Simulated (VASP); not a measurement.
# InBi (P4/nmm) in VASP: notebook

Runs on InBi. Level: PBEsol. Tasks: single point.

All numbers are computed with VASP 6.6.1; they aren't measurements. Logs are shortened: lines on timing, memory, paths and dates and some standing lists are left out, and cuts for length are marked.

### Step 1. The cell of the first run

Symmetry: P4/nmm, No. 129, tetragonal system. The conventional cell has a = 4.909 Å, b = 4.909 Å, c = 4.995 Å, α = 90.00°, β = 90.00°, γ = 90.00°. Within 4.1 Å of In (site symmetry -4m2) lie 8 Bi at 3.13 to 3.91 Å and 4 In at 3.47 Å. Bi (site symmetry 4mm) has 8 In at 3.13 to 3.91 Å and 4 Bi at 3.64 Å within 4.1 Å.

### Step 2. Single point, PBEsol (30.10 Å³/atom)

Input file INCAR:

```
PREC     = Accurate       # precision mode
ENCUT    = 520            # plane-wave cutoff, eV
EDIFF    = 1E-6           # SCF threshold, eV
ISMEAR   = 0              # smearing method
SIGMA    = 0.1            # smearing width, eV
LREAL    = F              # projectors in reciprocal space
LASPH    = T              # aspherical terms in the spheres
NELM     = 100            # most SCF steps
ALGO     = Fast           # electronic algorithm
ISIF     = 2              # what is computed and relaxed
LWAVE    = F              # write WAVECAR
LCHARG   = F              # write CHGCAR
GGA      = PS             # functional
NBANDS   = 36             # bands
```

Input file KPOINTS:

```
Automatic mesh
0
Gamma
  8 8 10
```

Input file POSCAR:

```
InBi
1.0
    4.9093326216      0.0000000000      0.0000000000
    0.0000000000      4.9093326216      0.0000000000
    0.0000000000      0.0000000000      4.9953780198
In Bi
2 2
Direct
    0.0000000000      0.0000000000      0.0000000000
    0.5000000000      0.5000000000      0.0000000000
    0.0000000000      0.5000000000      0.3899377374
    0.5000000000      0.0000000000      0.6100622626
```

Potentials or basis: VASP PAW PBE potentials, release 64 (In_d, Bi_d).

Command:

```console
$ cat potpaw_PBE.64/In_d/POTCAR potpaw_PBE.64/Bi_d/POTCAR > POTCAR
$ mpirun -np 1 vasp_std > vasp.out
```

OUTCAR:

```text
PREC = Accurate
   ENCUT = 520
   EDIFF = 1E-6
   ISMEAR = 0
   LREAL = F
   LASPH = T
   NELM = 100
   ISIF = 2
   GGA = PS

 ion  position               nearest neighbor table
   1  0.000  0.000  0.000-   3 3.13   4 3.13   3 3.13   4 3.13   2 3.47   2 3.47   2 3.47   2 3.47
                             4 3.91   4 3.91   3 3.91   3 3.91
   2  0.500  0.500  0.000-   3 3.13   4 3.13   4 3.13   3 3.13   1 3.47   1 3.47   1 3.47   1 3.47
                             4 3.91   4 3.91   3 3.91   3 3.91
   3  0.000  0.500  0.390-   1 3.13   2 3.13   1 3.13   2 3.13   4 3.64   4 3.64   4 3.64   4 3.64
                             2 3.91   1 3.91   2 3.91   1 3.91
   4  0.500  0.000  0.610-   1 3.13   2 3.13   2 3.13   1 3.13   3 3.64   3 3.64   3 3.64   3 3.64
                             1 3.91   2 3.91   1 3.91   2 3.91

  LATTYP: Found a simple tetragonal cell.
 ALAT       =     4.9093326216
 C/A-ratio  =     1.0175269033

  Lattice vectors:

 A1 = (   4.9093326216,   0.0000000000,   0.0000000000)
 A2 = (   0.0000000000,   4.9093326216,   0.0000000000)
 A3 = (   0.0000000000,   0.0000000000,   4.9953780198)

Analysis of symmetry for initial positions (statically):
=====================================================================
 Subroutine PRICEL returns:
 Original cell was already a primitive cell.

 Routine SETGRP: Setting up the symmetry group for a
 simple tetragonal supercell.

 Subroutine GETGRP returns: Found 16 space group operations
 (whereof  8 operations were pure point group operations)
 out of a pool of 16 trial point group operations.

The static configuration has the point symmetry D_2d.
 The point group associated with its full space group is D_4h.

Analysis of symmetry for dynamics (positions and initial velocities):
=====================================================================
 Subroutine PRICEL returns:
 Original cell was already a primitive cell.

 Routine SETGRP: Setting up the symmetry group for a
 simple tetragonal supercell.

 Subroutine GETGRP returns: Found 16 space group operations
 (whereof  8 operations were pure point group operations)
 out of a pool of 16 trial point group operations.

The dynamic configuration has the point symmetry D_2d.
 The point group associated with its full space group is D_4h.

 Subroutine INISYM returns: Found 16 space group operations
 (whereof  8 operations are pure point group operations),
 and found     1 'primitive' translations

----------------------------------------------------------------------------------------

                                     Primitive cell

  volume of cell :     120.3963

  direct lattice vectors                    reciprocal lattice vectors
     4.909332622  0.000000000  0.000000000     0.203693674  0.000000000  0.000000000
     0.000000000  4.909332622  0.000000000     0.000000000  0.203693674  0.000000000
     0.000000000  0.000000000  4.995378020     0.000000000  0.000000000  0.200185050

  length of vectors
     4.909332622  4.909332622  4.995378020     0.203693674  0.203693674  0.200185050

  position of ions in fractional coordinates (direct lattice)
     0.000000000  0.000000000  0.000000000
     0.500000000  0.500000000  0.000000000
     0.000000000  0.500000000  0.389937737
     0.500000000  0.000000000  0.610062263

  ion indices of the primitive-cell ions
   primitive index   ion index
                 1           1
                 2           2
                 3           3
                 4           4

----------------------------------------------------------------------------------------

 KPOINTS: Automatic mesh

Automatic generation of k-mesh.
 Grid dimensions read from file:
 generate k-points for:    8    8   10

 Generating k-lattice:

  Cartesian coordinates                     Fractional coordinates (reciprocal lattice)
     0.025461709  0.000000000  0.000000000     0.125000000  0.000000000  0.000000000
     0.000000000  0.025461709  0.000000000     0.000000000  0.125000000  0.000000000
     0.000000000  0.000000000  0.020018505     0.000000000  0.000000000  0.100000000

  Length of vectors
     0.025461709  0.025461709  0.020018505

  Shift w.r.t. Gamma in fractional coordinates (k-lattice)
     0.000000000  0.000000000  0.000000000

 Subroutine IBZKPT returns following result:
 ===========================================

 Found     90 irreducible k-points:

 Following reciprocal coordinates:
            Coordinates               Weight
  0.000000  0.000000  0.000000      1.000000
  0.125000  0.000000  0.000000      4.000000
  0.250000  0.000000  0.000000      4.000000
  0.375000  0.000000  0.000000      4.000000
  0.500000  0.000000  0.000000      2.000000
  0.125000  0.125000  0.000000      4.000000
[... 16 lines left out ...]
  0.375000  0.125000  0.100000     16.000000
  0.500000  0.125000  0.100000      8.000000
 [... further k-points ...]
   k-points           NKPTS =     90   k-points in BZ     NKDIM =     90   number of bands    NBANDS=     36
   number of dos      NEDOS =    301   number of ions     NIONS =      4
   total plane-waves  NPLWV =  64000
   dimension x,y,z NGX =    40 NGY =   40 NGZ =   40
   dimension x,y,z NGXF=    80 NGYF=   80 NGZF=   80
   ions per type =               2   2
   NGX,Y,Z   is equivalent  to a cutoff of  13.55, 13.55, 13.31 a.u.
   NGXF,Y,Z  is equivalent  to a cutoff of  27.09, 27.09, 26.62 a.u.
 SYSTEM =  unknown system
   PREC   = accura    normal or accurate (medium, high low for compatibility)
   ISTART =      0    job   : 0-new  1-cont  2-samecut
   ICHARG =      2    charge: 1-file 2-atom 10-const
   ISPIN  =      1    spin polarized calculation?
   LNONCOLLINEAR =      F non collinear calculations
   LSORBIT =      F    spin-orbit coupling
   LASPH  =      T    aspherical Exc in radial PAW
   ENCUT  =  520.0 eV  38.22 Ry    6.18 a.u.   9.13  9.13  9.29*2*pi/ulx,y,z
   NELM   =    100;   NELMIN=  2; NELMDL= -5     # of ELM steps
   EDIFF  = 0.1E-05   stopping-criterion for ELM
   LREAL  =      F    real-space projection
   EDIFFG = 0.1E-04   stopping-criterion for IOM
   NSW    =      0    number of steps for IOM
   IBRION =     -1    ionic relax: 0-MD 1-quasi-New 2-CG
   NFREE  =      0    steps in history (QN), initial steepest desc. (CG)
   ISIF   =      2    stress and relaxation
   ISYM   =      2    0-nonsym 1-usesym 2-fastsym
   POTIM  = 0.5000    time-step for ionic-motion
   TEBEG  =    0.0;   TEEND  =   0.0 temperature during run
   PSTRESS=    0.0 pullay stress
   NELECT =      56.0000    total number of electrons
   NUPDOWN=      -1.0000    fix difference up-down
   EMIN   =  10.00;   EMAX   =-10.00  energy-range for DOS
   EFERMI =   0.00;   METHOD = LEGACY
   ISMEAR =     0;   SIGMA  =   0.10  broadening in eV -4-tet -1-fermi 0-gaus
   EFERMI_NEDOS =   21; number of points for ismear=-14 and -15
   IALGO  =     68    algorithm
   IMIX   =      4    mixing-type and parameters
     AMIX     =   0.40;   BMIX     =  1.00
     AMIX_MAG =   1.60;   BMIX_MAG =  1.00
  volume/ion in A,a.u.               =      30.10       203.12
  Fermi-wavevector in a.u.,A,eV,Ry     =   1.268430  2.396985 21.890604  1.608914
  Thomas-Fermi vector in A             =   2.401525
   LORBIT       =      0    0 simple, 1 ext, 2 COOP (PROOUT), +10 PAW based schemes
   GGA     = PS    functional components
   LHFCALC =     F    Hartree Fock is set to
   AEXX    =    0.0000 exact exchange contribution
   IVDW    =     0    specifies the selected vdW correction
   LEPSILON=     F    determine dielectric tensor
   LRPA    =     F    only Hartree local field effects (RPA)
 non-spin polarized calculation
 RMM-DIIS sequential band-by-band and
 Gauss-broadening in eV      SIGMA  =   0.10
  energy-cutoff  :      520.00
  volume of cell :      120.40
 maximum number of plane-waves:      3262
 NGX is ok and might be reduce to    40
   NGX = 19   NGY = 19   NGZ = 19

 number of electron      55.9999992 magnetization

 Free energy of the ion-electron system (eV)
  ---------------------------------------------------
  ext. energy  EPLUGINS =         0.00000000
  ---------------------------------------------------
  free energy    TOTEN  =       -14.61819261 eV

  energy without entropy =      -14.61392457  energy(sigma->0) =      -14.61605859

 E-fermi :   6.8339     XC(G=0): -10.1210

 val. band max:        6.8183944767   @ k =   0.1250   0.0000   0.3000
 cond. band min:       6.8354308412   @ k =   0.2500   0.0000   0.0000
 fundamental gap:      0.0170363644
 Fermi energy:         6.8339389228

 k-point     1 :       0.0000    0.0000    0.0000
  band No.  band energies     occupation
      1     -15.7700      2.00000
      2     -15.7504      2.00000
      3     -15.7133      2.00000
      4     -15.7133      2.00000
      5     -15.7100      2.00000
      6     -15.7100      2.00000
[... 28 lines left out ...]
     35      12.8776      0.00000
     36      12.9157      0.00000

 k-point     2 :       0.1250    0.0000    0.0000
  band No.  band energies     occupation
      1     -15.7681      2.00000
      2     -15.7480      2.00000
      3     -15.7172      2.00000
      4     -15.7159      2.00000
      5     -15.7155      2.00000
      6     -15.7077      2.00000
[... 28 lines left out ...]
     35      12.5120      0.00000
     36      12.6075      0.00000

 k-point     3 :       0.2500    0.0000    0.0000
  band No.  band energies     occupation
      1     -15.7625      2.00000
      2     -15.7417      2.00000
      3     -15.7241      2.00000
      4     -15.7220      2.00000
      5     -15.7205      2.00000
      6     -15.7012      2.00000
[... 28 lines left out ...]
     35      12.2233      0.00000
     36      12.9396      0.00000
[... 742 lines left out ...]
 k-point    23 :       0.3750    0.1250    0.1000
  band No.  band energies     occupation
      1     -15.7513      2.00000
      2     -15.7349      2.00000
      3     -15.7310      2.00000
      4     -15.7272      2.00000
      5     -15.7194      2.00000
      6     -15.7089      2.00000
[... 28 lines left out ...]
     35      11.8686      0.00000
     36      13.1121      0.00000

 k-point    24 :       0.5000    0.1250    0.1000
  band No.  band energies     occupation
      1     -15.7417      2.00000
      2     -15.7417      2.00000
      3     -15.7291      2.00000
      4     -15.7291      2.00000
      5     -15.7163      2.00000
      6     -15.7163      2.00000
[... 28 lines left out ...]
     35      12.0934      0.00000
     36      12.0934      0.00000

 [... further k-points ...]

------------------------ aborting loop because EDIFF is reached ----------------------------------------

  FORCE on cell =-STRESS in cart. coord.  units (eV):
  Direction    XX          YY          ZZ          XY          YZ          ZX
  --------------------------------------------------------------------------------------
  -------------------------------------------------------------------------------------
  Total       -0.8371162     -0.8371162     -0.7748000      0.0000000     -0.0000000      0.0000000
  in kB      -11.1399448    -11.1399448    -10.3106710      0.0000000     -0.0000000      0.0000000
  external PRESSURE =     -10.8635202 kB  Pullay stress =       0.0000000 kB

 VOLUME and BASIS-vectors are now :
 -----------------------------------------------------------------------------
  energy-cutoff  :      520.00
  volume of cell :      120.40
      direct lattice vectors                 reciprocal lattice vectors
     4.909332622  0.000000000  0.000000000     0.203693674  0.000000000  0.000000000
     0.000000000  4.909332622  0.000000000     0.000000000  0.203693674  0.000000000
     0.000000000  0.000000000  4.995378020     0.000000000  0.000000000  0.200185050

 POSITION                                       TOTAL-FORCE (eV/Angst)
 -----------------------------------------------------------------------------------
      0.00000      0.00000      0.00000        -0.000000      0.000000      0.000000
      2.45467      2.45467      0.00000         0.000000      0.000000      0.000000
      0.00000      2.45467      1.94789        -0.000000     -0.000000      0.010067
      2.45467      0.00000      3.04749         0.000000      0.000000     -0.010067
 -----------------------------------------------------------------------------------
    total drift:                               -0.000000     -0.000000     -0.000000

  FREE ENERGIE OF THE ION-ELECTRON SYSTEM (eV)
  ---------------------------------------------------
  free  energy   TOTEN  =       -14.6181926115 eV

  energy  without entropy=      -14.6139245688  energy(sigma->0) =      -14.61605859
```

Run time: 3.3 min. Hardware: 1 thread of Intel Xeon 6975P-C (Granite Rapids), shared host; peak memory 0.46 GiB.

Results:

```
Free energy            : -14.6182 eV
Pressure               : -1.1 GPa
Largest force          : 0.010 eV/Å
Band gap on the k mesh : zero (bands 28 and 29 overlap by 1.63 eV)
```

Forces on the atoms (eV/Å):
```
In   0.000  0.000  0.000
In   0.000  0.000  0.000
Bi   0.000  0.000  0.010
Bi   0.000  0.000 -0.010
```

Caveat: the PAW data sets were made with another functional, which shifts forces and pressure a little; spin-orbit coupling is left out, which moves the levels of the heavy elements.

### Step 3. Single point, PBEsol (30.98 Å³/atom)

This run uses another cell than the first one, of 30.98 Å³/atom.

Input file INCAR:

```
SYSTEM = InBi
PREC = Accurate ; ENCUT = 520
EDIFF = 1E-6 ; ISMEAR = 0
SIGMA = 0.1 ; LREAL = .FALSE.
LASPH = .TRUE. ; NELM = 100
ALGO = Fast ; ISIF = 2
LWAVE = .FALSE. ; LCHARG = .FALSE.
GGA = PS ; NBANDS = 36
```

Input file KPOINTS:

```
Automatic mesh
0
G
  8 8 10
  0 0 0
```

Input file POSCAR:

```
InBi
1.0
    4.9135251347      0.0000000000      0.0000000000
    0.0000000000      4.9135251347      0.0000000000
    0.0000000000      0.0000000000      5.1321052077
In Bi
2 2
Direct
    0.0000000000      0.0000000000      0.0000000000
    0.5000000000      0.5000000000      0.0000000000
    0.0000000000      0.5000000000      0.3804124973
    0.5000000000      0.0000000000      0.6195875027
```

Potentials or basis: VASP PAW PBE potentials, release 64 (In_d, Bi_d).

Command:

```console
$ cat potpaw_PBE.64/In_d/POTCAR potpaw_PBE.64/Bi_d/POTCAR > POTCAR
$ mpirun -np 1 vasp_std > vasp.out
```

Wall time 3.4 min (1 thread of Intel Xeon 6975P-C (Granite Rapids), shared host); peak memory 0.48 GiB.

It converged, with:

* Free energy: -14.5859 eV
* Pressure: -1.9 GPa
* Band gap on the k mesh: zero (bands 28 and 29 overlap by 1.56 eV)

Levels at points of the mesh, in eV from the Fermi level:
| k point | band 26 | band 27 | band 28 | band 29 | band 30 | band 31 |
| --- | --- | --- | --- | --- | --- | --- |
| (0.00, 0.00, 0.00) | -2.52 | -1.99 | 0.61 | 1.16 | 1.16 | 2.85 |
| (0.50, 0.00, 0.00) | -2.13 | -1.42 | -1.42 | 1.34 | 1.34 | 2.74 |
| (0.50, 0.50, 0.00) | -1.46 | -0.23 | -0.23 | 0.25 | 0.25 | 0.62 |
| (0.00, 0.00, 0.50) | -1.71 | -1.27 | -1.27 | -0.95 | 1.27 | 2.27 |
| (0.50, 0.00, 0.50) | -1.01 | -0.80 | -0.80 | 0.05 | 0.05 | 2.07 |
| (0.50, 0.50, 0.50) | -3.93 | -3.49 | -3.49 | 4.28 | 4.28 | 5.09 |

Caveat: the PAW data sets were made with another functional, which shifts forces and pressure a little; spin-orbit coupling is left out, which moves the levels of the heavy elements.

The gap in the log of VASP goes by the Fermi energy; the results here count the filled bands.